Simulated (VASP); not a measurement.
# ScCo (Pm-3m) in VASP: further runs

Runs on ScCo. Level: r2SCAN. Tasks: single point.

Program: VASP 6.6.1. These are calculated values, not measurements. Logs are shortened: lines on timing, memory, paths and dates and some standing lists are left out, and cuts for length are marked.

### Step 1. The undisturbed crystal

It takes space group Pm-3m (No. 221, cubic). Conventional cell: a = 3.145 Å, b = 3.145 Å, c = 3.145 Å, α = 90.00°, β = 90.00°, γ = 90.00°. Sc (site symmetry m-3m) is surrounded by 8 Co at 2.72 Å. Co (site symmetry m-3m) is surrounded by 8 Sc at 2.72 Å.

### Step 2. Single point, r2SCAN, collinear spin, typed start (volume scaled by 0.82, PAW files)

File POSCAR:

```
ScCo
1.0
    2.9436890605      0.0000000000      0.0000000000
    0.0000000000      2.9436890605      0.0000000000
    0.0000000000      0.0000000000      2.9436890605
Sc Co
1 1
Direct
    0.5000000000      0.5000000000      0.5000000000
    0.0000000000      0.0000000000      0.0000000000
```

File INCAR.step1:

```
  PREC = Accurate
  ENCUT = 520
  ISMEAR = -1
  SIGMA = 0.05
  LREAL = False
  LASPH = True
  NELM = 150
  ISPIN = 2
  MAGMOM = 0 2
  LMAXMIX = 4
  NBANDS = 21
  GGA = PE
  ALGO = Normal
  EDIFF = 1E-4
  LWAVE = True
  LCHARG = False
```

File INCAR.step2:

```
  PREC = Accurate
  ENCUT = 520
  EDIFF = 1E-7
  ISMEAR = -1
  SIGMA = 0.05
  LREAL = False
  LASPH = True
  NELM = 150
  ALGO = Normal
  ISIF = 2
  LWAVE = False
  LCHARG = False
  ISPIN = 2
  MAGMOM = 0 2
  LORBIT = 11
  LMAXMIX = 4
  METAGGA = R2SCAN
  LMIXTAU = True
  NBANDS = 21
  ISTART = 1
```

File KPOINTS:

```
regular mesh
0
Gamma
  9 9 9
```

Potentials or basis: VASP PAW PBE potentials, release 64 (Sc_sv, Co).

On the command line:

```
> cat potpaw_PBE.64/Sc_sv/POTCAR potpaw_PBE.64/Co/POTCAR > POTCAR
> cp INCAR.step1 INCAR
> mpirun -np 1 vasp_std > vasp.out
> cp INCAR.step2 INCAR
> mpirun -np 1 vasp_std > vasp.out
```

OUTCAR:

```text
PREC = Accurate
   ENCUT = 520
   EDIFF = 1E-7
   ISMEAR = -1
   LREAL = False
   LASPH = True
   NELM = 150
   ISIF = 2
   ISPIN = 2
   LORBIT = 11
   METAGGA = R2SCAN
   ISTART = 1

 ion  position               nearest neighbor table
   1  0.500  0.500  0.500-   2 2.55   2 2.55   2 2.55   2 2.55   2 2.55   2 2.55   2 2.55   2 2.55

   2  0.000  0.000  0.000-   1 2.55   1 2.55   1 2.55   1 2.55   1 2.55   1 2.55   1 2.55   1 2.55

  LATTYP: Found a simple cubic cell.
 ALAT       =     2.9436890605

  Lattice vectors:

 A1 = (   2.9436890605,   0.0000000000,   0.0000000000)
 A2 = (   0.0000000000,   2.9436890605,   0.0000000000)
 A3 = (   0.0000000000,   0.0000000000,   2.9436890605)

Analysis of symmetry for initial positions (statically):
=====================================================================
 Subroutine PRICEL returns:
 Original cell was already a primitive cell.

 Routine SETGRP: Setting up the symmetry group for a
 simple cubic supercell.

 Subroutine GETGRP returns: Found 48 space group operations
 (whereof 48 operations were pure point group operations)
 out of a pool of 48 trial point group operations.

The static configuration has the point symmetry O_h .

Analysis of symmetry for dynamics (positions and initial velocities):
=====================================================================
 Subroutine PRICEL returns:
 Original cell was already a primitive cell.

 Routine SETGRP: Setting up the symmetry group for a
 simple cubic supercell.

 Subroutine GETGRP returns: Found 48 space group operations
 (whereof 48 operations were pure point group operations)
 out of a pool of 48 trial point group operations.

The dynamic configuration has the point symmetry O_h .

Analysis of structural, dynamic, and magnetic symmetry:
=====================================================================
 Subroutine PRICEL returns:
 Original cell was already a primitive cell.

 Routine SETGRP: Setting up the symmetry group for a
 simple cubic supercell.

 Subroutine GETGRP returns: Found 48 space group operations
 (whereof 48 operations were pure point group operations)
 out of a pool of 48 trial point group operations.

The overall configuration has the point symmetry O_h .

 Subroutine INISYM returns: Found 48 space group operations
 (whereof 48 operations are pure point group operations),
 and found     1 'primitive' translations

[... 115 lines left out ...]
  volume/ion in A,a.u.               =      12.75        86.07
  Fermi-wavevector in a.u.,A,eV,Ry     =   1.509592  2.852715 31.005878  2.278868
  Thomas-Fermi vector in A             =   2.619894
   LORBIT       =     11    0 simple, 1 ext, 2 COOP (PROOUT), +10 PAW based schemes
   METAGGA = R2SCAN    functional components
   LHFCALC =     F    Hartree Fock is set to
   AEXX    =    0.0000 exact exchange contribution
   IVDW    =     0    specifies the selected vdW correction
   LEPSILON=     F    determine dielectric tensor
   LRPA    =     F    only Hartree local field effects (RPA)
 spin polarized calculation
  energy-cutoff  :      520.00
  volume of cell :       25.51
 maximum number of plane-waves:       711
 NGX is ok and might be reduce to    24
   NGX = 11   NGY = 11   NGZ = 11

 number of electron      20.0000000 magnetization       0.0001268

 number of electron      20.0000000 magnetization      -0.0001106

 Free energy of the ion-electron system (eV)
  ---------------------------------------------------
  ext. energy  EPLUGINS =         0.00000000
  ---------------------------------------------------
  free energy    TOTEN  =       -24.76342426 eV

  energy without entropy =      -24.75757611  energy(sigma->0) =      -24.76050019

 E-fermi :   8.6282     XC(G=0): -13.7308

 val. band max:        8.6282006658   @ k =   0.4444   0.4444   0.3333
 cond. band min:       8.6285755798   @ k =   0.4444   0.4444   0.3333
 fundamental gap:      0.0003749141
 Fermi energy:         8.6282360895

 spin component 1

 k-point     1 :       0.0000    0.0000    0.0000
  band No.  band energies     occupation
      1     -41.9796      1.00000
      2     -19.4301      1.00000
      3     -19.4301      1.00000
      4     -19.4301      1.00000
      5       1.0435      1.00000
      6       4.8359      1.00000
[... 565 lines left out ...]
     20      26.2172      0.00000
     21      27.1387      0.00000

 [... further k-points ...]

 spin component 2

 k-point     1 :       0.0000    0.0000    0.0000
  band No.  band energies     occupation
      1     -41.9796      1.00000
      2     -19.4300      1.00000
      3     -19.4300      1.00000
      4     -19.4300      1.00000
      5       1.0436      1.00000
      6       4.8357      1.00000
[... 565 lines left out ...]
     20      26.2172      0.00000
     21      27.1387      0.00000

 [... further k-points ...]

------------------------ aborting loop because EDIFF is reached ----------------------------------------

  FORCE on cell =-STRESS in cart. coord.  units (eV):
  Direction    XX          YY          ZZ          XY          YZ          ZX
  --------------------------------------------------------------------------------------
  -------------------------------------------------------------------------------------
  Total        4.4562394      4.4562394      4.4562394     -0.0000000     -0.0000000     -0.0000000
  in kB      279.9002528    279.9002528    279.9002528     -0.0000000     -0.0000000     -0.0000000
  external PRESSURE =     279.9002528 kB  Pullay stress =       0.0000000 kB

 VOLUME and BASIS-vectors are now :
 -----------------------------------------------------------------------------
  energy-cutoff  :      520.00
  volume of cell :       25.51
      direct lattice vectors                 reciprocal lattice vectors
     2.943689061  0.000000000  0.000000000     0.339709793  0.000000000  0.000000000
     0.000000000  2.943689061  0.000000000     0.000000000  0.339709793  0.000000000
     0.000000000  0.000000000  2.943689061     0.000000000  0.000000000  0.339709793

 POSITION                                       TOTAL-FORCE (eV/Angst)
 -----------------------------------------------------------------------------------
      1.47184      1.47184      1.47184         0.000000      0.000000      0.000000
      0.00000      0.00000      0.00000         0.000000      0.000000      0.000000
 -----------------------------------------------------------------------------------
    total drift:                                0.000000      0.000000     -0.000000

  FREE ENERGIE OF THE ION-ELECTRON SYSTEM (eV)
  ---------------------------------------------------
  free  energy   TOTEN  =       -24.7634242650 eV

  energy  without entropy=      -24.7575761125  energy(sigma->0) =      -24.76050019

 total charge

# of ion       s       p       d       tot
------------------------------------------
    1        2.327   6.263   1.303   9.893
    2        0.584   0.467   7.472   8.522
--------------------------------------------------
tot          2.911   6.730   8.774  18.415

 magnetization (x)

# of ion       s       p       d       tot
------------------------------------------
    1        0.000   0.000   0.000   0.000
    2        0.000   0.000  -0.000  -0.000
--------------------------------------------------
tot          0.000   0.000  -0.000  -0.000
```

OSZICAR.step1:

```text
N       E                     dE             d eps       ncg     rms          rms(c)
DAV:   1     0.165043236342E+03    0.16504E+03   -0.93488E+03  3124   0.116E+03
DAV:   2    -0.847979645642E+01   -0.17352E+03   -0.16634E+03  2940   0.314E+02
DAV:   3    -0.144127077907E+02   -0.59329E+01   -0.57656E+01  3381   0.768E+01
DAV:   4    -0.145491915566E+02   -0.13648E+00   -0.13638E+00  3857   0.100E+01
DAV:   5    -0.145548883955E+02   -0.56968E-02   -0.56966E-02  3959   0.188E+00    0.170E+01
DAV:   6    -0.167363679975E+02   -0.21815E+01   -0.17263E+01  3544   0.462E+01    0.148E+01
DAV:   7    -0.138225025088E+02    0.29139E+01   -0.10471E+01  3884   0.360E+01    0.578E+00
DAV:   8    -0.136326981952E+02    0.18980E+00   -0.65267E-01  4088   0.792E+00    0.156E+00
DAV:   9    -0.136281472413E+02    0.45510E-02   -0.24316E-02  4770   0.141E+00    0.772E-01
DAV:  10    -0.136254116468E+02    0.27356E-02   -0.92469E-03  3485   0.901E-01    0.325E-01
DAV:  11    -0.136251820054E+02    0.22964E-03   -0.65086E-04  3970   0.203E-01    0.912E-02
DAV:  12    -0.136252094834E+02   -0.27478E-04   -0.85186E-05  1703   0.912E-02
   1 F= -.13625209E+02 E0= -.13622643E+02  d E =-.513273E-02  mag=     0.0028
```

Run time: 60 s. Hardware: 1 thread of Intel Xeon 6975P-C (Granite Rapids), shared host; peak memory 0.17 GiB.

What came out:

* Free energy: -24.7634 eV
* Pressure: 28.0 GPa
* Band gap on the k mesh: none (metal or under the smearing width)
* Net moment: 0.00 μB per cell
* Valence electrons inside the program's atomic spheres: Sc 9.89; Co 8.52

Caveat: the starting moments collapsed, and a magnetic state may lie lower; so large a pressure means that the cell lies far from this level's equilibrium, or that cutoff or potentials fall short; the potentials were made for another functional, which shifts forces and pressure.

### Step 3. Single point, r2SCAN, collinear spin, typed start (volume scaled by 0.88, PAW files)

File POSCAR:

```
ScCo
1.0
    3.0138030901      0.0000000000      0.0000000000
    0.0000000000      3.0138030901      0.0000000000
    0.0000000000      0.0000000000      3.0138030901
Sc Co
1 1
Direct
    0.5000000000      0.5000000000      0.5000000000
    0.0000000000      0.0000000000      0.0000000000
```

File INCAR.step1:

```
PREC = Accurate ; ENCUT = 520
ISMEAR = -1 ; SIGMA = 0.05
LREAL = F ; LASPH = T
NELM = 150 ; ISPIN = 2
MAGMOM = 0 2 ; LMAXMIX = 4
NBANDS = 21 ; GGA = PE
ALGO = Normal ; EDIFF = 1E-4
LWAVE = T ; LCHARG = F
```

File INCAR.step2:

```
PREC = Accurate ; ENCUT = 520
EDIFF = 1E-6 ; ISMEAR = -1
SIGMA = 0.05 ; LREAL = F
LASPH = T ; NELM = 150
ALGO = Normal ; ISIF = 2
LWAVE = F ; LCHARG = F
ISPIN = 2 ; MAGMOM = 0 2
LORBIT = 11 ; LMAXMIX = 4
METAGGA = R2SCAN ; LMIXTAU = T
NBANDS = 21 ; ISTART = 1
```

File KPOINTS:

```
Automatic mesh
0
Gamma
  9 9 9
```

Potentials or basis: VASP PAW PBE potentials, release 64 (Sc_sv, Co).

On the command line:

```
> cat potpaw_PBE.64/Sc_sv/POTCAR potpaw_PBE.64/Co/POTCAR > POTCAR
> cp INCAR.step1 INCAR
> mpirun -np 1 vasp_std > vasp.out
> cp INCAR.step2 INCAR
> mpirun -np 1 vasp_std > vasp.out
```

It took 70 s on 1 thread of Intel Xeon 6975P-C (Granite Rapids), shared host; peak memory 0.17 GiB.

The run converged. Its results:

* Free energy: -25.0015 eV
* Pressure: 13.5 GPa
* Band gap on the k mesh: none (metal or under the smearing width)
* Net moment: 0.00 μB per cell
* Valence electrons inside the program's atomic spheres: Sc 9.74; Co 8.41

Levels at points of the mesh, in eV from the Fermi level:
Spin up:
| k point | band 6 | band 7 | band 8 | band 9 | band 10 | band 11 | band 12 | band 13 | band 14 | band 15 |
| --- | --- | --- | --- | --- | --- | --- | --- | --- | --- | --- |
| (0.00, 0.00, 0.00) | -3.39 | -3.39 | -1.30 | -1.30 | -1.30 | 2.14 | 2.14 | 5.02 | 5.02 | 5.02 |
Spin down:
```
           k point  band 8  band 9  band 10  band 11  band 12  band 13
(0.00, 0.00, 0.00)   -1.30   -1.30    -1.30     2.14     2.14     5.02
```

Caveat: the starting moments collapsed, and a magnetic state may lie lower; the PAW data sets were made with another functional, which shifts forces and pressure a little.

### Step 4. Single point, r2SCAN, collinear spin, typed start (volume scaled by 0.94, PAW files)

File POSCAR:

```
ScCo
1.0
    3.0807983119      0.0000000000      0.0000000000
    0.0000000000      3.0807983119      0.0000000000
    0.0000000000      0.0000000000      3.0807983119
Sc Co
1 1
Direct
    0.5000000000      0.5000000000      0.5000000000
    0.0000000000      0.0000000000      0.0000000000
```

File INCAR.step1:

```
SYSTEM = ScCo
ALGO = Normal
EDIFF = 1E-4
ENCUT = 520
GGA = PE
ISMEAR = -1
ISPIN = 2
LASPH = .True.
LCHARG = .False.
LMAXMIX = 4
LREAL = .False.
LWAVE = .True.
MAGMOM = 0 2
NBANDS = 21
NELM = 150
PREC = Accurate
SIGMA = 0.05
```

File INCAR.step2:

```
SYSTEM = ScCo
ALGO = Normal
EDIFF = 1E-6
ENCUT = 520
ISIF = 2
ISMEAR = -1
ISPIN = 2
ISTART = 1
LASPH = .True.
LCHARG = .False.
LMAXMIX = 4
LMIXTAU = .True.
LORBIT = 11
LREAL = .False.
LWAVE = .False.
MAGMOM = 0 2
METAGGA = R2SCAN
NBANDS = 21
NELM = 150
PREC = Accurate
SIGMA = 0.05
```

File KPOINTS:

```
k-points
0
Gamma
  9 9 9
  0 0 0
```

On the command line:

```
> cat potpaw_PBE.64/Sc_sv/POTCAR potpaw_PBE.64/Co/POTCAR > POTCAR
> cp INCAR.step1 INCAR
> mpirun -np 1 vasp_std > vasp.out
> cp INCAR.step2 INCAR
> mpirun -np 1 vasp_std > vasp.out
```

It took 60 s on 1 thread of Intel Xeon 6975P-C (Granite Rapids), shared host; peak memory 0.17 GiB.

It converged, with:

```yaml
Free_energy: -25.0956 eV
Pressure: 3.0 GPa
Band_gap_on_the_k_mesh: none (metal or under the smearing width)
Net_moment: 0.00 μB per cell
Valence_electrons_inside_the_program's_atomic_spheres: Sc 9.61; Co 8.31
```

Levels at points of the mesh, in eV from the Fermi level:
Spin up:
```
           k point  band 8  band 9  band 10  band 11  band 12  band 13
(0.00, 0.00, 0.00)   -1.20   -1.20    -1.20     2.06     2.06     4.74
```
Spin down:
| k point | band 7 | band 8 | band 9 | band 10 | band 11 | band 12 | band 13 | band 14 |
| --- | --- | --- | --- | --- | --- | --- | --- | --- |
| (0.00, 0.00, 0.00) | -3.05 | -1.20 | -1.20 | -1.20 | 2.06 | 2.06 | 4.74 | 4.74 |

Caveat: the starting moments collapsed, and a magnetic state may lie lower; the PAW data sets were made with another functional, which shifts forces and pressure a little.
